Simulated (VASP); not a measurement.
# A few sheets of CaHCl: relaxation and electronic structure, part 3 of 3

Wanted: how a few sheets of CaHCl relaxes, and what it costs to take an electron out.

VASP 6.6.1; LDA; plane waves and PAW (Cl, Ca_pv, H).

So far. Step 2 (Relaxing the slab): The run ended after 32 ionic steps, 1.214 eV below its first step, once the forces on the free atoms met EDIFFG = -0.03. Step 3 (Potential and states of the slab): The vacuum level lies 6.67 eV above the highest filled level at the upper face; both faces agree, as the slab has next to no dipole.

## Step 4: Tunnelling image, filled states within 1 eV

A partial density over this window, at constant height above the top atom, is the Tersoff-Hamann picture of a tunnelling image.

INCAR

```
SYSTEM = CaHCl
PREC = Normal
ENCUT = 300
EDIFF = 1E-05
NELM = 120
ISMEAR = 0
SIGMA = 0.05
LREAL = Auto
ALGO = Fast
GGA = CA
NBANDS = 88
LWAVE = .FALSE.
LCHARG = .FALSE.
ISTART = 1
LPARD = .TRUE.
NBMOD = -2
EINT = -2.487 -1.467
LSEPB = .FALSE.
LSEPK = .FALSE.
```

POSCAR

```
CaHCl
1.0
    3.8510000000      0.0000000000      0.0000000000
    0.0000000000      3.8510000000      0.0000000000
    0.0000000000      0.0000000000     32.9072100000
Cl Ca H
6 6 6
Direct
    0.5000000000      0.0000000000      0.7637170031
    0.0000000000      0.5000000000      0.6262184194
    0.5000000000      0.0000000000      0.5680003360
    0.0000000000      0.5000000000      0.4319996640
    0.5000000000      0.0000000000      0.3737815806
    0.0000000000      0.5000000000      0.2362829969
    0.0000000000      0.5000000000      0.7315833695
    0.5000000000      0.0000000000      0.6558952479
    0.0000000000      0.5000000000      0.5383454022
    0.5000000000      0.0000000000      0.4616545978
    0.0000000000      0.5000000000      0.3441047521
    0.5000000000      0.0000000000      0.2684166305
    0.5000000000      0.5000000000      0.6938646918
    0.0000000000      0.0000000000      0.6938646918
    0.5000000000      0.5000000000      0.5000000000
    0.0000000000      0.0000000000      0.5000000000
    0.5000000000      0.5000000000      0.3061353082
    0.0000000000      0.0000000000      0.3061353082
```

KPOINTS

```
Automatic mesh
0
Gamma
6 6 1
0 0 0
```

The projector-augmented-wave data sets are Cl, Ca_pv and H (LDA family, release 64).

The WAVECAR or CHGCAR of an earlier step is read.

Run with:

```
$ mpirun -np 4 vasp_std
```

Log:

```text
[banner, memory and clock lines left out]
running    4 mpi-ranks, on    1 nodes
 distrk:  each k-point on    4 cores,    1 groups
 distr:  one band on    1 cores,    4 groups

 POSCAR found type information on POSCAR ClCaH
 POSCAR found :  3 types and      18 ions
 LDA part: xc-table for (Slater(with rela. corr.)+CA(PZ))
 , standard interpolation
 found WAVECAR, reading the header
 POSCAR, INCAR and KPOINTS ok, starting setup
 FFT: planning ... GRIDC
 FFT: planning ... GRID_SOFT
 FFT: planning ... GRID
 reading WAVECAR
 the WAVECAR file was read successfully
Calculating partial charge density.
NDMOD =  -2
Energy range energy from INCAR:   -2.487  -1.467
No KPOINTS given: use all of them.

*****************************************************
* Parameters from pardens
*****************************************************

NBMOD is set to  -2
Selected energy range (EINT)   -2.4870  -1.4670
Selected all k-points to calculate charge density.
k-point no.    1; bands inside the range    6
  43  44  45  46  47  48
k-point no.    2; bands inside the range    6
  43  44  45  46  47  48
k-point no.    3; bands inside the range    6
  43  44  45  46  47  48
k-point no.    4; bands inside the range    6
  43  44  45  46  47  48
k-point no.    5; bands inside the range    6
  43  44  45  46  47  48
k-point no.    6; bands inside the range    6
  43  44  45  46  47  48
k-point no.    7; bands inside the range    6
  43  44  45  46  47  48
k-point no.    8; bands inside the range    6
  43  44  45  46  47  48
k-point no.    9; bands inside the range    6
  43  44  45  46  47  48
k-point no.   10; bands inside the range    6
  43  44  45  46  47  48
Finished calculating partial charge density.
VASP will stop now.
```

Wall time 2 s (4 MPI ranks of Intel Xeon 6975P-C (Granite Rapids), shared host).

OUTCAR, selected parts (step 4):

```text
 Found     10 irreducible k-points:

   NELECT =      96.0000    total number of electrons

[... 9 parts as in an earlier step ...]
```

Local density of states in the window along a and b. Constant height, 2.5 Å above the top atom.

Values in units of 1e-4 e/Å³, 12 rows by 16 columns, each cell a mean:
```
1.3 1.4 1.8 2.5 3.5 4.4 5.0 5.2 5.2 5.1 4.7 3.9 3.0 2.2 1.6 1.3
1.0 1.2 1.6 2.2 2.9 3.7 4.4 4.7 4.8 4.6 4.1 3.4 2.5 1.8 1.3 1.1
0.8 0.9 1.2 1.6 2.2 2.8 3.3 3.7 3.8 3.5 3.1 2.5 1.9 1.4 1.0 0.9
0.7 0.7 0.9 1.1 1.5 1.9 2.2 2.4 2.5 2.3 2.0 1.7 1.3 1.0 0.8 0.7
0.6 0.6 0.7 0.8 1.0 1.2 1.5 1.6 1.7 1.6 1.4 1.1 0.9 0.7 0.6 0.6
0.6 0.6 0.6 0.7 0.8 1.0 1.2 1.4 1.4 1.3 1.0 0.9 0.8 0.6 0.6 0.6
0.6 0.6 0.6 0.7 0.9 1.0 1.2 1.4 1.5 1.3 1.1 0.9 0.8 0.7 0.6 0.6
0.6 0.6 0.7 0.9 1.2 1.4 1.7 1.9 1.9 1.8 1.6 1.3 1.0 0.8 0.7 0.6
0.7 0.8 1.0 1.3 1.7 2.2 2.6 2.9 2.9 2.8 2.4 2.0 1.5 1.1 0.9 0.7
0.9 1.0 1.3 1.8 2.5 3.2 3.8 4.1 4.2 4.0 3.5 2.8 2.2 1.6 1.2 0.9
1.1 1.3 1.7 2.3 3.2 4.0 4.7 5.0 5.0 4.9 4.4 3.6 2.7 2.0 1.4 1.2
1.4 1.5 1.9 2.6 3.5 4.5 5.0 5.2 5.2 5.2 4.8 4.0 3.1 2.2 1.6 1.4
```
Columns: along a (fractional) from 0 to 0.969; rows upwards: along b (fractional) from 0 to 0.969.

Partial charge density in the ca plane at fractional y = 0.000, with atoms of Cl and Ca and H within 0.2 Å of it. It is the smooth field of the valence electrons, not physical close to the nuclei.

Ten steps, logarithmic in the rise over the least value, from '0' (0.0 Å⁻³) to '9' (1.0 Å⁻³), each cell a mean:
```
00000000000001357986410000000002468975310000
00000000000001346664211111000012356654211111
00000000000012234432113333211122344432123332
00000000000134322211145555321244222210255554
00000000000034410000256246421144311000365066
00000000000034321110246455421244321100355455
00000000000123333321134444311133233321134443
00000000000011245553212222100012345543112221
00000000000001357875310000000002467764210000
00000000000001358986420000000002479985310000
```
Columns run along c (16.0 Å, from fractional 0.12 to 0.60 of the cell), rows up along a (3.9 Å). Atoms in or near the plane, at fractional coordinates: Cl at (0.57, 0.50), Cl at (0.37, 0.50), Ca at (0.46, 0.50), Ca at (0.27, 0.50), H at (0.50, 0.00), H at (0.31, 0.00).

Shared out to the nearest atoms, the partial charge density (by size) has 60 % on H; its largest share on one atom is 10 % (H16), and it takes 11 of the 18 atoms to pass 80 %.

Between its 5th and 95th percentile the partial density varies by a factor of 8.1, which sets the contrast of the image.

## Step 5: Tunnelling image, empty states within 1 eV

A partial density over this window, at constant height above the top atom, is the Tersoff-Hamann picture of a tunnelling image.

INCAR, as its differences from that of step 4:

```diff
@@ -16,3 +16,3 @@
 NBMOD = -2
-EINT = -2.487 -1.467
+EINT = 2.203 3.223
 LSEPB = .FALSE.
```

POSCAR is that of step 4.

KPOINTS is that of step 4.

The WAVECAR or CHGCAR of an earlier step is read.

Run with:

```
$ mpirun -np 4 vasp_std
```

Log:

```text
[banner, memory and clock lines left out]
 POSCAR found type information on POSCAR ClCaH
 POSCAR found :  3 types and      18 ions
 LDA part: xc-table for (Slater(with rela. corr.)+CA(PZ))
 , standard interpolation
 found WAVECAR, reading the header
 POSCAR, INCAR and KPOINTS ok, starting setup
 FFT: planning ... GRIDC
 FFT: planning ... GRID_SOFT
 FFT: planning ... GRID
 reading WAVECAR
 the WAVECAR file was read successfully
Calculating partial charge density.
NDMOD =  -2
Energy range energy from INCAR:    2.203   3.223
No KPOINTS given: use all of them.

NBMOD is set to  -2
Selected energy range (EINT)    2.2030   3.2230
Selected all k-points to calculate charge density.
k-point no.    1; bands inside the range    5
  49  50  51  52  53
k-point no.    2; bands inside the range    4
  49  50  51  52
k-point no.    3; bands inside the range    1
  49
k-point no.    4; bands inside the range    0

k-point no.    5; bands inside the range    2
  49  50
k-point no.    6; bands inside the range    0

k-point no.    7; bands inside the range    0

k-point no.    8; bands inside the range    0

k-point no.    9; bands inside the range    2
  49  50
k-point no.   10; bands inside the range    2
  49  50
Finished calculating partial charge density.
VASP will stop now.

[... 2 parts as in an earlier step ...]
```

Wall time 2 s (4 MPI ranks); 4.5 s of CPU time.

From OUTCAR (step 5):

```text
   NELECT =      96.0000    total number of electrons

[... 9 parts as in an earlier step ...]

[... 1 further part left out ...]
```

Local density of states in the window along a and b. Constant height, 2.5 Å above the top atom.

Ten even steps from '0' (2.10 × 1e-4 e/Å³) to '9' (4.33 × 1e-4 e/Å³), each cell a mean:
```
44443332211000000000001122333444
44444332211100000000011122334444
55544433222111000001112223344455
65555443322211111111122233445555
66666554433222111112223344556666
77776655443332222222333445566777
88877766554433332333344556677788
98888776655444333334445566778888
99998877665544443444455667788999
99999887766554444444556677889999
99999887766554444444556677889999
99999887766554444444556677889999
99998887665544444444455667888999
99888877655444333334445567788889
88887766554433333333344556677888
77777665544332222222334455667777
77666554433222211122223344556667
66655544332211111111122334455566
55554443322111000001112233444555
54444333221110000000111223334444
44443332211100000000011122333444
44443332211000000000001122333444
```
Columns: along a (fractional) from 0 to 0.969; rows upwards: along b (fractional) from 0 to 0.969.

Partial charge density in the ca plane at fractional y = 0.000, with atoms of Cl and Ca and H within 0.2 Å of it. It is the smooth field of the valence electrons, not physical close to the nuclei.

Values in units of 1e-2 Å⁻³, 6 rows by 16 columns, each cell a mean:
```
0.0 0.0 0.0 0.0 0.0 0.1 0.2 0.7 1.4 0.7 0.5 0.9 0.6 0.5 1.4 1.2
0.0 0.0 0.0 0.0 0.0 0.1 0.3 0.9 3.2 1.6 0.9 0.5 0.6 0.5 2.3 3.1
0.0 0.0 0.0 0.0 0.0 0.1 0.4 1.5 5.6 2.7 1.2 0.6 0.5 0.9 3.5 5.3
0.0 0.0 0.0 0.0 0.0 0.1 0.3 1.3 5.1 2.4 1.1 0.5 0.6 0.8 3.2 4.9
0.0 0.0 0.0 0.0 0.0 0.1 0.2 0.8 2.3 1.2 0.7 0.6 0.5 0.5 1.9 2.3
0.0 0.0 0.0 0.0 0.0 0.0 0.2 0.6 1.3 0.6 0.5 1.0 0.6 0.5 1.3 1.1
```
Columns run along c (16.0 Å, from fractional 0.01 to 0.50 of the cell), rows up along a (3.9 Å). Atoms in or near the plane, at fractional coordinates: Cl at (0.37, 0.50), Ca at (0.46, 0.50), Ca at (0.27, 0.50), H at (0.31, 0.00).

Shared out to the nearest atoms, the partial charge density has 54 % on Ca; its largest share on one atom is 10 % (Ca10), and it takes 13 of the 18 atoms to pass 80 %.

Between its 5th and 95th percentile the partial density varies by a factor of 1.9, which sets the contrast of the image.

## Step 6: Derived quantities

This step: slab, LDA; plane waves and PAW (VASP 6.6.1).

No new run; the numbers come from the runs before.

This step gave:

* ionisation potential at the upper face: 6.67 eV

## Step 7: Outcome

```yaml
ionisation_potential_of_the_slab: 6.67 eV
```

What this shows: The ionisation potential is 6.67 eV at both faces. The atom that ends on top (Cl) moved inwards by 0.28 Å, counted from the mean of all atoms. Semilocal band edges put the ionisation potential too low and the gap too small. The cell in the plane was kept as given and was not relaxed here. The slab has a gap, so the level below the vacuum is counted from the highest filled level.

[Lines on the potential files, build, host, timing and source positions are cut from VASP's logs without a mark.]

[Logs are printed without paths, hosts, clocks, repeated set-up lines and the standing remarks that a program may print on its own settings, such as how far it seeks lower states.]

[Hosts, paths, dates, database ids (printed as entryN), source tags and the programs' standing remarks are cut or masked in the printed files.]

[In band tables of VASP the shares of atoms and orbitals are scaled to a sum of 1 inside the atoms' spheres.]

[Runs that stopped without an error message from VASP are left out.]
